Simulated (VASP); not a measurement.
## B3Ru7: electronic free energy of the static lattice less the lowest against volume, fitted and tested on a withheld row

System: B3Ru7, 6 B and 14 Ru in the cell, space group P6_3mc. From the study “A VASP study of B3Ru7 (r2SCAN): structure first, properties next”.

Method: r2SCAN; plane waves and PAW (B, Ru_pv) (VASP 6.6.1). Settings shared by all rows: PAW datasets (B, Ru_pv), PAW release PBE 64, 3×3×4 k-mesh, ENCUT 420 eV, ISMEAR 1, SIGMA 0.2 eV. Spin-orbit coupling is left out; it would split some degenerate bands. The k-sampling is coarse for a metal, so the Fermi level, pressures and the shape of the cell carry errors. No search among competing phases was made, and a listed structure need not be the one stable at ambient conditions. All values are for a static lattice at zero temperature.

Each row is one run; the cell is scaled evenly and the fractional positions agree within 0.0002.

Results; the value marked ? is withheld:

```csv
volume (Å³/atom),electronic free energy of the static lattice less the lowest (meV/atom)
10.678,49.23
10.905,21.56
11.132,5.51
11.36,0.00
11.587,3.86
11.814,16.11
12.041,?
```

Fit the rows given and predict the electronic free energy of the static lattice less the lowest at volume = 12.041 Å³/atom.

**Law.** Energy against volume follows the Birch–Murnaghan form, which is a polynomial in the Eulerian strain: third order, a cubic in t = (V/11.36)^(−2/3) − 1. In symbols, E = c0 + c1 t + c2 t² + c3 t³, with electronic free energy of the static lattice less the lowest in meV/atom.

**Fit.** Least squares on 6 rows gives c0 = -0.0099498, c1 = 48.3616, c2 = 26298.1 and c3 = 6815.71.

```
volume (Å³/atom)          t  computed     fit  computed − fit
          10.678   0.042139     49.23  49.235          -0.005
          10.905   0.027626     21.56  21.540           0.020
          11.132   0.013608      5.51   5.535          -0.025
           11.36          0      0.00  -0.010           0.010
          11.587  -0.013104      3.86   3.857           0.003
          11.814  -0.025786     16.11  16.113          -0.003
```

The slope vanishes at t = -9.20e-4, so the minimum lies at V = 11.36 × (1 + t)^(−3/2) = 11.38 Å³/atom. There B = V d²E/dV² = (4/9)(1 + t)² (d²E/dt²) / V = 328 GPa.

Shape and fractional positions are held, so this modulus can lie above that of a cell free to relax.

**Prediction.** At volume = 12.041 Å³/atom, t = -0.038069, so the law predicts 35.886 meV/atom. The computed value is 35.80 meV/atom, 0.086 below the prediction. The row lies beyond the fitted rows, so this is an extrapolation. The miss is 6.2 times the rms residual of the fit, 0.014.

Measured cost of this study's runs, whether or not they are used above (VASP, SCF, r2SCAN, B3Ru7, 20 atoms, k-mesh 3×3×4, cutoff 420 eV): 7 runs, 78 s to 2.1 min each, on 8 MPI ranks of Intel Xeon Platinum 8559C (Emerald Rapids), shared host.

[Lines on the potential files, build, host, timing and source positions are cut from VASP's logs without a mark.]

[Logs are printed without paths, hosts, clocks, repeated set-up lines and the standing remarks that a program may print on its own settings, such as how far it seeks lower states.]

[Hosts, paths, dates, database ids (printed as entryN), source tags and the programs' standing remarks are cut or masked in the printed files.]

[A measured line is paired with the nearest computed mode of its activity, which favours agreement.]

[In band tables of VASP the shares of atoms and orbitals are scaled to a sum of 1 inside the atoms' spheres.]
